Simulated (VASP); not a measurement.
# FeSi2 (P4/mmm) in VASP: single point with PBEsol

Aim: the single point of FeSi2 with PBEsol.

Program: VASP 6.6.1. These are calculated values, not measurements. Logs are shortened: lines on timing, memory, paths and dates and some standing lists are left out, and cuts for length are marked.

## Step 1: The cell of the first run

Symmetry: P4/mmm, No. 123, tetragonal system. The conventional cell has a = 2.675 Å, b = 2.675 Å, c = 5.096 Å, α = 90.00°, β = 90.00°, γ = 90.00°. Fe (site symmetry 4/mmm) has 8 Si at 2.34 Å and 4 Fe at 2.68 Å within 3.1 Å. Si (site symmetry 4mm) has 6 Si at 2.33 to 2.77 Å and 4 Fe at 2.34 Å within 3.1 Å.

## Step 2: Single point, PBEsol

File INCAR:

```
PREC = Accurate ; ENCUT = 520
EDIFF = 1E-7 ; ISMEAR = 0
SIGMA = 0.1 ; LREAL = F
LASPH = T ; NELM = 80
ALGO = Normal ; ISIF = 2
LWAVE = F ; LCHARG = F
GGA = PS ; NBANDS = 15
```

File KPOINTS:

```
regular mesh
0
Gamma
  14 14 8
```

File POSCAR:

```
FeSi2
1.0
    2.6752805289      0.0000000000      0.0000000000
    0.0000000000      2.6752805289      0.0000000000
    0.0000000000      0.0000000000      5.0959484009
Fe Si
1 2
Direct
    0.0000000000      0.0000000000      0.0000000000
    0.5000000000      0.5000000000      0.2715851906
    0.5000000000      0.5000000000      0.7284148094
```

Potentials or basis: VASP PAW PBE potentials, release 64 (Fe, Si).

Started as:

```console
> cat potpaw_PBE.64/Fe/POTCAR potpaw_PBE.64/Si/POTCAR > POTCAR
> mpirun -np 1 vasp_std > vasp.out
```

OUTCAR:

```text
PREC = Accurate
   ENCUT = 520
   EDIFF = 1E-7
   ISMEAR = 0
   LREAL = F
   LASPH = T
   NELM = 80
   ISIF = 2
   GGA = PS

 ion  position               nearest neighbor table
   1  0.000  0.000  0.000-   2 2.34   3 2.34   2 2.34   3 2.34   2 2.34   3 2.34   2 2.34   3 2.34

   2  0.500  0.500  0.272-   3 2.33   1 2.34   1 2.34   1 2.34   1 2.34   3 2.77
   3  0.500  0.500  0.728-   2 2.33   1 2.34   1 2.34   1 2.34   1 2.34   2 2.77

  LATTYP: Found a simple tetragonal cell.
 ALAT       =     2.6752805289
 C/A-ratio  =     1.9048276791

  Lattice vectors:

 A1 = (   2.6752805289,   0.0000000000,   0.0000000000)
 A2 = (   0.0000000000,   2.6752805289,   0.0000000000)
 A3 = (   0.0000000000,   0.0000000000,   5.0959484009)

Analysis of symmetry for initial positions (statically):
=====================================================================
 Subroutine PRICEL returns:
 Original cell was already a primitive cell.

 Routine SETGRP: Setting up the symmetry group for a
 simple tetragonal supercell.

 Subroutine GETGRP returns: Found 16 space group operations
 (whereof 16 operations were pure point group operations)
 out of a pool of 16 trial point group operations.

The static configuration has the point symmetry D_4h.

Analysis of symmetry for dynamics (positions and initial velocities):
=====================================================================
 Subroutine PRICEL returns:
 Original cell was already a primitive cell.

 Routine SETGRP: Setting up the symmetry group for a
 simple tetragonal supercell.

 Subroutine GETGRP returns: Found 16 space group operations
 (whereof 16 operations were pure point group operations)
 out of a pool of 16 trial point group operations.

The dynamic configuration has the point symmetry D_4h.

 Subroutine INISYM returns: Found 16 space group operations
 (whereof 16 operations are pure point group operations),
 and found     1 'primitive' translations

----------------------------------------------------------------------------------------

                                     Primitive cell

  volume of cell :      36.4723

  direct lattice vectors                    reciprocal lattice vectors
     2.675280529  0.000000000  0.000000000     0.373792576  0.000000000  0.000000000
     0.000000000  2.675280529  0.000000000     0.000000000  0.373792576  0.000000000
     0.000000000  0.000000000  5.095948401     0.000000000  0.000000000  0.196234326

[... 96 lines left out ...]
   NELECT =      16.0000    total number of electrons
   NUPDOWN=      -1.0000    fix difference up-down
   EMIN   =  10.00;   EMAX   =-10.00  energy-range for DOS
   EFERMI =   0.00;   METHOD = LEGACY
   ISMEAR =     0;   SIGMA  =   0.10  broadening in eV -4-tet -1-fermi 0-gaus
   EFERMI_NEDOS =   21; number of points for ismear=-14 and -15
   IALGO  =     38    algorithm
   IMIX   =      4    mixing-type and parameters
     AMIX     =   0.40;   BMIX     =  1.00
     AMIX_MAG =   1.60;   BMIX_MAG =  1.00
  volume/ion in A,a.u.               =      12.16        82.04
  Fermi-wavevector in a.u.,A,eV,Ry     =   1.243923  2.350674 21.052909  1.547345
  Thomas-Fermi vector in A             =   2.378213
   LORBIT       =      0    0 simple, 1 ext, 2 COOP (PROOUT), +10 PAW based schemes
   GGA     = PS    functional components
   LHFCALC =     F    Hartree Fock is set to
   AEXX    =    0.0000 exact exchange contribution
   IVDW    =     0    specifies the selected vdW correction
   LEPSILON=     F    determine dielectric tensor
   LRPA    =     F    only Hartree local field effects (RPA)
 non-spin polarized calculation
 Gauss-broadening in eV      SIGMA  =   0.10
  energy-cutoff  :      520.00
  volume of cell :       36.47
 maximum number of plane-waves:      1008
 NGX is ok and might be reduce to    20
   NGX =  9   NGY =  9   NGZ = 19

 number of electron      16.0000002 magnetization

 Free energy of the ion-electron system (eV)
  ---------------------------------------------------
  ext. energy  EPLUGINS =         0.00000000
  ---------------------------------------------------
  free energy    TOTEN  =       -21.95385989 eV

  energy without entropy =      -21.94879120  energy(sigma->0) =      -21.95132554

 E-fermi :  10.0797     XC(G=0): -12.1379

 val. band max:       10.0774124501   @ k =   0.4286   0.4286   0.0000
 cond. band min:      10.0865215019   @ k =   0.4286   0.4286   0.1250
 fundamental gap:      0.0091090518
 Fermi energy:        10.0796821420

 k-point     1 :       0.0000    0.0000    0.0000
  band No.  band energies     occupation
      1      -3.9708      2.00000
      2       0.8819      2.00000
      3       2.0237      2.00000
      4       6.4330      2.00000
      5       8.4050      2.00000
      6       8.5535      2.00000
      7       8.5535      2.00000
      8       9.4373      2.00000
      9      14.6919      0.00000
     10      14.6919      0.00000
     11      16.7161      0.00000
     12      17.2350      0.00000
     13      18.1261      0.00000
     14      18.2849      0.00000
[... 401 lines left out ...]
      2       3.1031      2.00000
      3       4.4538      2.00000
      4       5.0556      2.00000
      5       6.4112      2.00000
      6       7.6946      2.00000
      7       8.0296      2.00000
      8       9.5451      2.00000
      9      10.0664      1.14918
     10      12.7209      0.00000
     11      12.8169      0.00000
     12      14.1654      0.00000
     13      16.0372      0.00000
     14      17.9677      0.00000
     15      18.9762      0.00000

 [... further k-points ...]

------------------------ aborting loop because EDIFF is reached ----------------------------------------

  FORCE on cell =-STRESS in cart. coord.  units (eV):
  Direction    XX          YY          ZZ          XY          YZ          ZX
  --------------------------------------------------------------------------------------
  -------------------------------------------------------------------------------------
  Total        0.2030178      0.2030178      0.3573858      0.0000000      0.0000000      0.0000000
  in kB        8.9182798      8.9182798     15.6994420      0.0000000      0.0000000      0.0000000
  external PRESSURE =      11.1786672 kB  Pullay stress =       0.0000000 kB

 VOLUME and BASIS-vectors are now :
 -----------------------------------------------------------------------------
  energy-cutoff  :      520.00
  volume of cell :       36.47
      direct lattice vectors                 reciprocal lattice vectors
     2.675280529  0.000000000  0.000000000     0.373792576  0.000000000  0.000000000
     0.000000000  2.675280529  0.000000000     0.000000000  0.373792576  0.000000000
     0.000000000  0.000000000  5.095948401     0.000000000  0.000000000  0.196234326

 POSITION                                       TOTAL-FORCE (eV/Angst)
 -----------------------------------------------------------------------------------
      0.00000      0.00000      0.00000         0.000000     -0.000000      0.000000
      1.33764      1.33764      1.38398        -0.000000      0.000000      0.077774
      1.33764      1.33764      3.71196        -0.000000      0.000000     -0.077774
 -----------------------------------------------------------------------------------
    total drift:                               -0.000000      0.000000      0.000000

  FREE ENERGIE OF THE ION-ELECTRON SYSTEM (eV)
  ---------------------------------------------------
  free  energy   TOTEN  =       -21.9538598862 eV

  energy  without entropy=      -21.9487911997  energy(sigma->0) =      -21.95132554
```

stdout:

```text
POSCAR found type information on POSCAR FeSi
 POSCAR found :  2 types and       3 ions
 scaLAPACK will be used
 -----------------------------------------------------------------------------
|                                                                             |
|                                                                             |
|     You enforced a specific xc type in the INCAR file but a different       |
|     I HOPE YOU KNOW WHAT YOU ARE DOING!                                     |
|                                                                             |
 -----------------------------------------------------------------------------

 LDA part: xc-table for (Slater+PW92), standard interpolation
 POSCAR, INCAR and KPOINTS ok, starting setup
 FFT: planning ... GRIDC
 FFT: planning ... GRID_SOFT
 FFT: planning ... GRID
 WAVECAR not read
 entering main loop
```

Run time: 58 s. Hardware: 1 thread of Intel Xeon Platinum 8375C at 2.90GHz (Ice Lake), shared host; peak memory 0.22 GiB.

What came out:

| Item | Value |
| --- | --- |
| Free energy | -21.9539 eV |
| Pressure | 1.1 GPa |
| Largest force | 0.078 eV/Å |
| Band gap on the k mesh | zero (bands 8 and 9 overlap by 0.29 eV) |

Forces on the atoms (eV/Å):
```
Fe   0.000  0.000  0.000
Si   0.000  0.000  0.078
Si   0.000  0.000 -0.078
```

Levels at points of the mesh, in eV from the Fermi level:
```tsv
k point	band 5	band 6	band 7	band 8	band 9	band 10	band 11	band 12
(0.00, 0.00, 0.00)	-1.67	-1.53	-1.53	-0.64	4.61	4.61	6.64	7.16
(0.50, 0.00, 0.00)	-3.82	-3.24	-2.11	-1.11	0.11	1.52	2.31	7.96
(0.50, 0.50, 0.00)	-4.48	-3.26	-2.29	0.17	0.58	2.60	2.97	2.97
(0.00, 0.00, 0.50)	-2.36	-1.57	-1.57	-0.64	2.57	5.78	5.78	6.37
(0.50, 0.00, 0.50)	-3.20	-2.47	-2.10	-1.12	0.61	2.42	4.93	4.95
(0.50, 0.50, 0.50)	-3.31	-3.31	-1.82	0.17	0.37	0.37	1.12	2.94
```

Caveat: the PAW data sets were made with another functional, which shifts forces and pressure a little; the run has no spin polarisation. Spin polarisation is off, so any magnetic state and its effect on volume and gap are missing.
